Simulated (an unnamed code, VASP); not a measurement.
**CuCl: VASP beside the unnamed code**

Aim: how closely do two programs agree when they are given the same cell, functional and k mesh? Of the first pair: The structure shown is the end of the unnamed-code relaxation below.

Calculated with the unnamed code; plane waves, with VASP 6.6.1 beside it; LDA.

## Step 1: The starting structure

Symmetry: F-43m, No. 216, cubic system. Conventional cell: a = 5.155 Å, b = 5.155 Å, c = 5.155 Å, α = 90.00°, β = 90.00°, γ = 90.00°. Cu has 4 Cl at 2.23 Å nearest. Cl has 4 Cu at 2.23 Å nearest. Farther neighbours and most contacts between anions are not listed.

## Step 2: unnamed code: relaxation, LDA

The unnamed code runs on its PAW soft_1 files.

This run makes the geometry at which the two programs are then compared.

input.yaml reads:

```yaml
crystal:
  lattice:
    - [1.8224441635, 1.0521886284, 2.9757861045]
    - [-1.8224441635, 1.0521886284, 2.9757861045]
    - [0.0, -2.1043772567, 2.9757861046]
  atoms:
    - { symbol: Cu, position: [0.9914895357, 0.9914895357, 0.9914895357] }
    - { symbol: Cl, position: [0.2415104643, 0.2415104643, 0.2415104643] }
kpoints:
  mp_grid: { grid: [9, 9, 9] }
hamiltonian:
  xc: lda
  pseudopotentials: { kind: paw, paw: { folder: soft_1 }, xc_functional: pbe }
scf:
  occupations: { method: fixed }
output:
  forces: true
  stress: true
  eigenvalues: true
relax:
  adjacent_minimum: "off"
  f_tol: 0.001
  max_steps: 60
  cell: { stress_tol: 0.01, fix: [volume] }
```

Started as:

```bash
$ dft run input.yaml --threads 4 --pin off --max-ram 10240MiB --backend cpu --events-out ev --progress --plain --runs-dir out
```

Numbers of over 12 decimals in the logs are rounded to 6 here.

Output:

```text
Engine: dft, x86_64-unknown-linux-gnu
Pseudopotentials: kind: paw
Pseudopotential: Cu, paw, valence charge 19, recommended cutoff 420 eV (normal), soft_1/Cu.paw
Pseudopotential: Cl, paw, valence charge 7, recommended cutoff 420 eV (normal), soft_1/Cl.paw
Functional definition: SPW92
  exchange = slater_x
  correlation = pw_c
Crystal: 2 atoms, lattice volume = 34.237 Å³
Basis set: ecut = 420 eV, 645 PW (Γ)
Bands: 17, of which v1, the nominal top of the filled ones, is band 13 counted from 1 (12 counted from 0)
Symmetry: 6 space group operations
Space group: R3m (ITA 160), of the structure as read, at distance tolerance 3.2e-5 Å
k-points: 85 of 729 (time reversal used)
Non-local potential: Cu, projectors of the file, l = 0: 3, l = 1: 2, l = 2: 3, l = 3: 1
Non-local potential: Cl, projectors of the file, l = 0: 2, l = 1: 2, l = 2: 1
PAW form: soft (Blöchl's): semilocal exchange-correlation on the pseudo side does not see the compensation charge
PAW frozen core: Cu, regenerated for the run's functional, and the local potential with it (the file was generated under x = pbe(κ = 0.804, μ = 0.219515), c = pbe(β = 0.066725))
PAW frozen core: Cl, regenerated for the run's functional, and the local potential with it (the file was generated under x = pbe(κ = 0.804, μ = 0.219515), c = pbe(β = 0.066725))
PAW one-centre angular grid: Cu, 590 points (default); XC on 64 Gauss nodes
PAW one-centre angular grid: Cl, 110 points (default); XC on 64 Gauss nodes
Initial density: superposition of atomic densities (chi_scale 0.1, normalization cell, long waves kept (reshape's long-wave potential 0.00 eV rms))
Initial wavefunctions: pseudopotential atomic-orbital guess
Functional: x = slater, c = lda
SCF iter   1: F=—  HF=-7601.180407 eV  |F-HF|=—  |Δ(HF+E_count)|=         —  Δρ=8.86e-2  dr2=2.47e0  ethr=3.10e-3  ⟨swp⟩=4.8  Hψ=6634  notcnv=0  defer=158
preconditioner: auto → none  [insulator: Δε(μ)=1.728 eV  Ē_g=12.003 eV  n_scr=14 (ndim 8)  ℏωp=26.9 eV  f_vac=0.045  ε∞_Penn≈6.0]
SCF iter   2: F=—  HF=-7601.382339 eV  |F-HF|=—  |Δ(HF+E_count)|=   2.02e-1  Δρ=1.54e-1  dr2=4.61e0  ethr=3.10e-3  ⟨swp⟩=3.0  Hψ=3792  notcnv=0  defer=137
SCF iter   3: F=—  HF=-7600.559971 eV  |F-HF|=—  |Δ(HF+E_count)|=   8.22e-1  Δρ=3.03e-2  dr2=1.14e-1  ethr=3.10e-3  ⟨swp⟩=2.7  Hψ=3196  notcnv=0  defer=117
SCF iter   4: F=—  HF=-7600.562511 eV  |F-HF|=—  |Δ(HF+E_count)|=   2.54e-3  Δρ=2.04e-2  dr2=6.51e-2  ethr=4.37e-4  ⟨swp⟩=2.0  Hψ=2717  notcnv=0  defer=153
SCF iter   5: F=—  HF=-7600.567919 eV  |F-HF|=—  |Δ(HF+E_count)|=   5.41e-3  Δρ=4.82e-3  dr2=4.90e-3  ethr=2.50e-4  ⟨swp⟩=2.0  Hψ=2044  notcnv=0  defer=166
SCF iter   6: F=—  HF=-7600.567164 eV  |F-HF|=—  |Δ(HF+E_count)|=   7.55e-4  Δρ=1.52e-3  dr2=5.23e-4  ethr=1.88e-5  ⟨swp⟩=2.5  Hψ=2182  notcnv=0  defer=168
SCF iter   7: F=—  HF=-7600.567085 eV  |F-HF|=—  |Δ(HF+E_count)|=   7.89e-5  Δρ=4.19e-4  dr2=4.13e-5  ethr=2.01e-6  ⟨swp⟩=2.5  Hψ=1997  notcnv=0  defer=161
SCF iter   8: F=—  HF=-7600.567078 eV  |F-HF|=—  |Δ(HF+E_count)|=   7.43e-6  Δρ=2.65e-5  dr2=1.43e-7  ethr=1.59e-7  ⟨swp⟩=2.0  Hψ=1834  notcnv=0
SCF iter   9: F=-7600.567078 eV  HF=-7600.567078 eV  |F-HF|=2.98e-8  |Δ(HF+E_count)|=   1.09e-8  Δρ=1.15e-5  dr2=2.88e-8  ethr=3.85e-10  ⟨swp⟩=7.0  Hψ=7249  notcnv=0
SCF 1 converged in 9 iterations: F = -7600.567078 eV  dr2 = 2.88e-8
  greatest PAW one-centre occupation: 1.001 electrons in one spin orbital (limit 2), on the Cu atom at site 0 (counted from 0), in its partial waves of l = 0
relax step   1: F+E_penalty+E_count = -7600.56707773 eV  Δ(F+E_penalty+E_count) = +0.000e0 eV  max|allowed force component| = 6.611e-5 eV/Å  Δτ_max = 0.0000 Å  P = +2.450 GPa  Ω = 34.237 Å³  fix = [volume]  reactions: volume +2.450 GPa  (9 SCF iters, dr2 threshold 1.00e-7 eV, accepted)
Initial density: handed on by an earlier stage of this run
Initial wavefunctions: pseudopotential atomic-orbital guess (no wavefunctions were taken with the density)
iter 1 solved again at ethr=2.51e-6 eV; its pass at ethr=3.10e-3 eV (dr2=6.53e-4 eV) is discarded
SCF iter   1: F=—  HF=-7600.567077 eV  |F-HF|=—  |Δ(HF+E_count)|=         —  Δρ=2.66e-5  dr2=1.75e-7  ethr=2.51e-6  ⟨swp⟩=2.4  Hψ=9668  notcnv=0  defer=166
eigensolver tolerance schedule: the retry pair's looser diagonalisation over-reported the residual by 3722.28 of it (diagonalisation noise at an unbounded share of the residual, at the tolerance the schedule requests for it); recorded, not acted on — ethr = c·dr2/N_el stays at c = 1.0e-1
preconditioner: auto → none  [insulator: Δε(μ)=0.713 eV  Ē_g=11.117 eV  n_scr=14 (ndim 8)  ℏωp=26.9 eV  f_vac=0.083  ε∞_Penn≈6.9]
SCF iter   2: F=—  HF=-7600.567078 eV  |F-HF|=—  |Δ(HF+E_count)|=   8.87e-7  Δρ=5.51e-5  dr2=6.77e-7  ethr=6.75e-10  ⟨swp⟩=3.0  Hψ=3185  notcnv=0  defer=138
SCF iter   3: F=—  HF=-7600.567078 eV  |F-HF|=—  |Δ(HF+E_count)|=   1.53e-7  Δρ=9.79e-6  dr2=2.93e-8  ethr=6.75e-10  ⟨swp⟩=3.0  Hψ=2558  notcnv=0  defer=138
SCF iter   4: F=—  HF=-7600.567078 eV  |F-HF|=—  |Δ(HF+E_count)|=   4.59e-9  Δρ=6.29e-6  dr2=1.14e-8  ethr=1.13e-10  ⟨swp⟩=1.0  Hψ=1445  notcnv=0  defer=138
SCF iter   5: F=—  HF=-7600.567078 eV  |F-HF|=—  |Δ(HF+E_count)|=   2.32e-9  Δρ=2.72e-6  dr2=1.88e-9  ethr=4.39e-11  ⟨swp⟩=2.2  Hψ=2144  notcnv=0  defer=138
SCF iter   6: F=—  HF=-7600.567078 eV  |F-HF|=—  |Δ(HF+E_count)|=  3.52e-10  Δρ=1.04e-6  dr2=3.08e-10  ethr=7.23e-12  ⟨swp⟩=2.3  Hψ=1851  notcnv=0  defer=138
SCF iter   7: F=—  HF=-7600.567078 eV  |F-HF|=—  |Δ(HF+E_count)|=  6.37e-11  Δρ=4.29e-7  dr2=5.16e-11  ethr=1.18e-12  ⟨swp⟩=1.4  Hψ=1576  notcnv=0  defer=138
SCF iter   8: F=—  HF=-7600.567078 eV  |F-HF|=—  |Δ(HF+E_count)|=  1.09e-11  Δρ=1.58e-7  dr2=7.29e-12  ethr=1.98e-13 (applied; sched 1.00e-12)  ⟨swp⟩=2.2  Hψ=1946  notcnv=0  defer=138
SCF iter   9: F=—  HF=-7600.567078 eV  |F-HF|=—  |Δ(HF+E_count)|=  9.09e-13  Δρ=8.56e-8  dr2=2.14e-12  ethr=2.80e-14 (applied; sched 1.00e-12)  ⟨swp⟩=1.1  Hψ=1485  notcnv=0  defer=138
SCF iter  10: F=-7600.567078 eV  HF=-7600.567078 eV  |F-HF|=9.09e-13  |Δ(HF+E_count)|=    0.00e0  Δρ=2.52e-9  dr2=2.00e-15  ethr=1.00e-12  ⟨swp⟩=8.4  Hψ=7585  notcnv=0
SCF 2 converged in 10 iterations: F = -7600.567078 eV  dr2 = 2.00e-15
relax step   2: F+E_penalty+E_count = -7600.56707775 eV  Δ(F+E_penalty+E_count) = -2.350e-8 eV  max|allowed force component| = 6.589e-5 eV/Å  Δτ_max = 0.0000 Å  P = +2.450 GPa  Ω = 34.237 Å³  fix = [volume]  reactions: volume +2.450 GPa  stress off target by 1.08e-3 GPa on what of the cell is left free  SCF on the basis re-selected at this cell (its energy is not comparable with the rows above)  (10 SCF iters)
basis re-selected at this cell: Δ(F+E_penalty+E_count) = -2.350e-8 eV, ΔP = -0.001 GPa vs the last step (what re-selecting the basis moved, of the pressure what is left beyond the Pulay correction that the steps carried, after the strain that the cell walked since its last selection, with what the two solves' SCF thresholds leave and, on support functions, any second-order correction that the steps lacked; it is no m [...]
SCF converged after 10 iterations
Free energy (F): -7600.567078 eV
Harris-Foulkes:  -7600.567078 eV  (|F-HF|=9.09e-13)
Internal energy: -7600.567078 eV  (E = F + TS)
E sigma→0 (E₀):  -7600.567078 eV
Fermi energy:    8.906663 eV
--- Per-component energies (eV) ---
  E_band       = -489.003283
  E_kinetic    = 416.592622
  E_local      = -6081.456743  (includes V_loc(G=0)·N_el)
  E_nonlocal   = 939.908376
  E_hartree    = 2600.948902
  E_xc         = -174.231377
  E_vxc        = -204.166467  (∫ρ·V_xc dr)
  E_paw        = -2379.311700  (= ΣΔE_a)
  E_vpaw       = -761.779770  (= ΣTr[D̂ρ^β])
  E_aug_tail   = 0.000899  (compensation charges beyond the density's cutoff)
  E_ewald      = -2923.658209
  E_core_change = 0.640153  (= ΣΔE_core)
  E_smearing   = -0.000000  (= −TS)
  E_closure    = -0.000000  (closes the sum)
  Σ components = -7600.567078   (vs F -7600.567078, Δ=0.00e0)
--- Forces (eV/Å), atoms counted from 1 ---
  atom   1  Cu    -0.00000000     0.00000000     0.00006600
  atom   2  Cl     0.00000000    -0.00000000    -0.00006577
  max |Σ_I F_I| component: 2.31e-7 eV/Å
--- Stress (GPa, compression-positive) ---
        2.449118      -0.000000      -0.000000
       -0.000000       2.449118       0.000000
       -0.000000       0.000000       2.450742
  P = ⅓ Tr σ = 2.4497 GPa (24.497 kbar)
--- Band table (eV; the first three rows and the last of 85) ---
  k-point 0: bands = [... 9 lower, 6.7945, 8.9064, 8.9067, 8.9067, 9.6191, 15.4341, 15.4341, 15.4355]
  k-point 1: bands = [... 9 lower, 6.7838, 8.4671, 8.8215, 8.8216, 10.2505, 15.1913, 15.6294, 15.6305]
  k-point 2: bands = [... 9 lower, 6.7769, 7.8577, 8.6041, 8.6042, 11.1975, 14.9687, 15.9801, 15.9807]
  k-point 84: bands = [... 9 lower, 6.8609, 7.0032, 7.9108, 8.0689, 12.3987, 15.1666, 16.2301, 16.5650]
--- Relaxed structure (1 steps of the walk, 1 accepted, 1 SCFs on fresh bases) ---
  F+E_penalty+E_count = -7600.56707775 eV   max|allowed force component| = 6.589e-5 eV/Å   (the final SCF, on the basis selected at the relaxed cell)
  cell:  # Å, volume = 34.2374 Å³
    - [1.822444, 1.052189, 2.975786]
    - [-1.822444, 1.052189, 2.975786]
    - [0.0, -2.104377, 2.975786]
  atoms:
    - { symbol: Cu, position: [0.991490, 0.991490, 0.9914895357] }
    - { symbol: Cl, position: [0.2415104643, 0.2415104643, 0.241510] }
```

The job ended after 2.2 s (4 threads of Intel Xeon 6975P-C (Granite Rapids), shared host; peak memory 0.43 GiB).

## Step 3: VASP: single point, LDA

The same cell, functional (in two slightly different forms) and mesh now go to VASP, with its own data sets.

Lines of VASP's logs that name or quote its potential files are left out.

INCAR reads:

```
SYSTEM = CuCl
PREC = Accurate
ENCUT = 600
EDIFF = 1E-06
NELM = 120
ISMEAR = 0
SIGMA = 0.01
LREAL = .FALSE.
ALGO = Normal
GGA = CA
NBANDS = 15
LASPH = .TRUE.
LORBIT = 11
LWAVE = .FALSE.
LCHARG = .FALSE.
ISIF = 2
GGA_COMPAT = .FALSE.
EFERMI = MIDGAP
```

POSCAR reads:

```
CuCl
1.0
    1.8224441635      1.0521886284      2.9757861045
   -1.8224441635      1.0521886284      2.9757861045
    0.0000000000     -2.1043772567      2.9757861046
Cu Cl
1 1
Direct
    0.9914895357      0.9914895357      0.9914895357
    0.2415104643      0.2415104643      0.2415104643
```

KPOINTS reads:

```
Automatic mesh
0
Gamma
9 9 9
0 0 0
```

Potentials, in the order of the species: Cu and Cl (LDA family, release 64).

Started as:

```bash
$ mpirun -np 1 vasp_std
```

Output:

```text
[banner, memory and clock lines left out]
running    1 mpi-ranks, on    1 nodes
 distrk:  each k-point on    1 cores,    1 groups
 distr:  one band on    1 cores,    1 groups

 POSCAR found type information on POSCAR CuCl
 POSCAR found :  2 types and       2 ions
 LDA part: xc-table for (Slater(with rela. corr.)+CA(PZ))
 , standard interpolation
 POSCAR, INCAR and KPOINTS ok, starting setup
 FFT: planning ... GRIDC
 FFT: planning ... GRID_SOFT
 FFT: planning ... GRID
 WAVECAR not read
 entering main loop
       N       E                     dE             d eps       ncg     rms          rms(c)
DAV:   1     0.123836981472E+03    0.12384E+03   -0.95575E+03  2604   0.178E+03
DAV:   2     0.283856379950E+01   -0.12100E+03   -0.11139E+03  2655   0.306E+02
DAV:   3    -0.782269710349E+01   -0.10661E+02   -0.10484E+02  3421   0.934E+01
DAV:   4    -0.809237903243E+01   -0.26968E+00   -0.26943E+00  2888   0.138E+01
DAV:   5    -0.810254779081E+01   -0.10169E-01   -0.10168E-01  3797   0.303E+00    0.680E+00
DAV:   6    -0.794307066586E+01    0.15948E+00   -0.24515E+00  2760   0.491E+01    0.414E+00
DAV:   7    -0.780282211389E+01    0.14025E+00   -0.70403E-01  2809   0.276E+01    0.227E+00
DAV:   8    -0.779586649721E+01    0.69556E-02   -0.18729E-02  3456   0.132E+00    0.665E-01
DAV:   9    -0.779389753085E+01    0.19690E-02   -0.53858E-03  3345   0.246E+00    0.459E-02
DAV:  10    -0.779393526713E+01   -0.37736E-04   -0.58240E-04  3767   0.333E-01    0.266E-02
DAV:  11    -0.779394083750E+01   -0.55704E-05   -0.44467E-05  4161   0.110E-01    0.127E-02
DAV:  12    -0.779393844166E+01    0.23958E-05   -0.52134E-06  3830   0.259E-02    0.986E-03
DAV:  13    -0.779393775539E+01    0.68627E-06   -0.15160E-06  2038   0.390E-02
   1 F= -.77939378E+01 E0= -.77939378E+01  d E =0.000000E+00
```

OUTCAR, selected parts (step 3):

```text
ion  position               nearest neighbor table
   1  0.991  0.991  0.991-   2 2.23   2 2.23   2 2.23   2 2.23
   2  0.242  0.242  0.242-   1 2.23   1 2.23   1 2.23   1 2.23

  LATTYP: Found a trigonal (rhomboedric) cell.
 ALAT       =     3.6446819585
 COS(alpha) =     0.4999433766

 Subroutine GETGRP returns: Found  6 space group operations
 (whereof  6 operations were pure point group operations)

The static configuration has the point symmetry C_3v.

 Found     85 irreducible k-points:

   k-points           NKPTS =     85   k-points in BZ     NKDIM =     85   number of bands    NBANDS=     15

   dimension x,y,z NGX =    30 NGY =   30 NGZ =   30
   dimension x,y,z NGXF=    60 NGYF=   60 NGZF=   60

   ENCUT  =  600.0 eV  44.10 Ry    6.64 a.u.   7.28  7.28  7.28*2*pi/ulx,y,z

   NELECT =      18.0000    total number of electrons

 k-points in reciprocal lattice and weights: Automatic mesh
   0.00000000  0.00000000  0.00000000       0.001
   0.11111111  0.00000000 -0.00000000       0.008
   0.22222222  0.00000000  0.00000000       0.008
   0.33333333  0.00000000 -0.00000000       0.008
   0.44444444  0.00000000  0.00000000       0.008
   0.11111111  0.11111111 -0.00000000       0.008
   0.22222222  0.11111111 -0.00000000       0.016
   0.33333333  0.11111111 -0.00000000       0.016
   0.44444444  0.11111111 -0.00000000       0.016
[...]
0.44444444  0.44444444  0.44444444       0.003
  -0.44444444  0.44444444  0.44444444       0.008

 average (electrostatic) potential at core
       1 -65.9906       2 -96.0386

 E-fermi :   5.4831

 k-point     1 :       0.0000    0.0000    0.0000
  band No.  band energies     occupation
    ...
      5       3.0060      2.00000
      6       3.0060      2.00000
      7       5.1128      2.00000
      8       5.1130      2.00000
      9       5.1130      2.00000
     10       5.8533      0.00000
     11      11.7853      0.00000
     12      11.7853      0.00000
     13      11.7868      0.00000
     14      17.2221      0.00000
    ...

 k-point     2 :       0.1111    0.0000   -0.0000
  band No.  band energies     occupation
    ...
      5       2.9953      2.00000
      6       2.9953      2.00000
      7       4.6779      2.00000
      8       5.0282      2.00000
      9       5.0283      2.00000
     10       6.4806      0.00000
     11      11.5236      0.00000
     12      11.9836      0.00000
     13      11.9847      0.00000
     14      16.6737      0.00000
    ...

 k-point     3 :       0.2222    0.0000    0.0000
  band No.  band energies     occupation
    ...
      5       2.9882      2.00000
      6       2.9883      2.00000
      7       4.0685      2.00000
      8       4.8116      2.00000
      9       4.8117      2.00000
     10       7.4325      0.00000
     11      11.2650      0.00000
     12      12.3367      0.00000
     13      12.3373      0.00000
     14      16.2761      0.00000
    ...

  Total        0.6032001      0.6032001      0.6035287      0.0000000     -0.0000000      0.0000000
  in kB       28.2274208     28.2274208     28.2427963      0.0000000     -0.0000000      0.0000000
  external PRESSURE =      28.2325459 kB  Pullay stress =       0.0000000 kB

  energy-cutoff  :      600.00
  volume of cell :       34.24
      direct lattice vectors                 reciprocal lattice vectors
     1.822444163  1.052188628  2.975786105     0.274356828  0.158399989  0.112015219
    -1.822444163  1.052188628  2.975786105    -0.274356828  0.158399989  0.112015219
     0.000000000 -2.104377257  2.975786105     0.000000000 -0.316799977  0.112015219

 POSITION                                       TOTAL-FORCE (eV/Angst)
 -----------------------------------------------------------------------------------
      0.00000      0.00000      8.85138         0.000000      0.000000      0.000049
      0.00000      0.00000      2.15605         0.000000     -0.000000     -0.000049
 -----------------------------------------------------------------------------------
    total drift:                               -0.000000      0.000000     -0.000063

  FREE ENERGIE OF THE ION-ELECTRON SYSTEM (eV)
  ---------------------------------------------------
  free  energy   TOTEN  =        -7.7939377554 eV

  energy  without entropy=       -7.7939377554  energy(sigma->0) =       -7.79393776

 total charge
# of ion       s       p       d       tot
------------------------------------------
    1        0.338   0.362   9.378  10.079
    2        1.579   3.513   0.000   5.092
--------------------------------------------------
tot          1.917   3.875   9.378  15.171

[... 3 further parts left out ...]
```

This run has no spin polarisation, so a moment on Cu, if there is one, isn't seen.

## Step 4: Side by side

Known differences besides the potentials themselves: the two LDA forms differ slightly; fixed occupations in the unnamed code, narrow Gaussian smearing in VASP; the data sets hold 26 valence electrons in the unnamed code (on its PAW soft_1 files) and 18 in VASP; the cutoff is 420 eV in the unnamed code and 600 eV in VASP; VASP's log shows a relativistic correction to its local exchange, the unnamed code's none; the unnamed code's pressure holds a Pulay correction, VASP's none. Total energies have different zeros and are not compared.

Compared:

```tsv
quantity	unnamed code	VASP	difference
pressure (GPa)	2.45	2.82	-0.37
gap on the k mesh (eV)	0.712	0.740	-0.028
```

A gap on the mesh is an upper bound, since the band edges may lie between its points.

(Continued in part 2 of 2.)

[Lines on the potential files, build, host, timing and source positions are cut from VASP's logs without a mark.]

[Logs are printed without paths, hosts, clocks, repeated set-up lines and the standing remarks that a program may print on its own settings, such as how far it seeks lower states.]

[Hosts, paths, dates, database ids (printed as entryN), source tags and the programs' standing remarks are cut or masked in the printed files.]

[VASP runs that did not converge can be left out without a line of their own.]
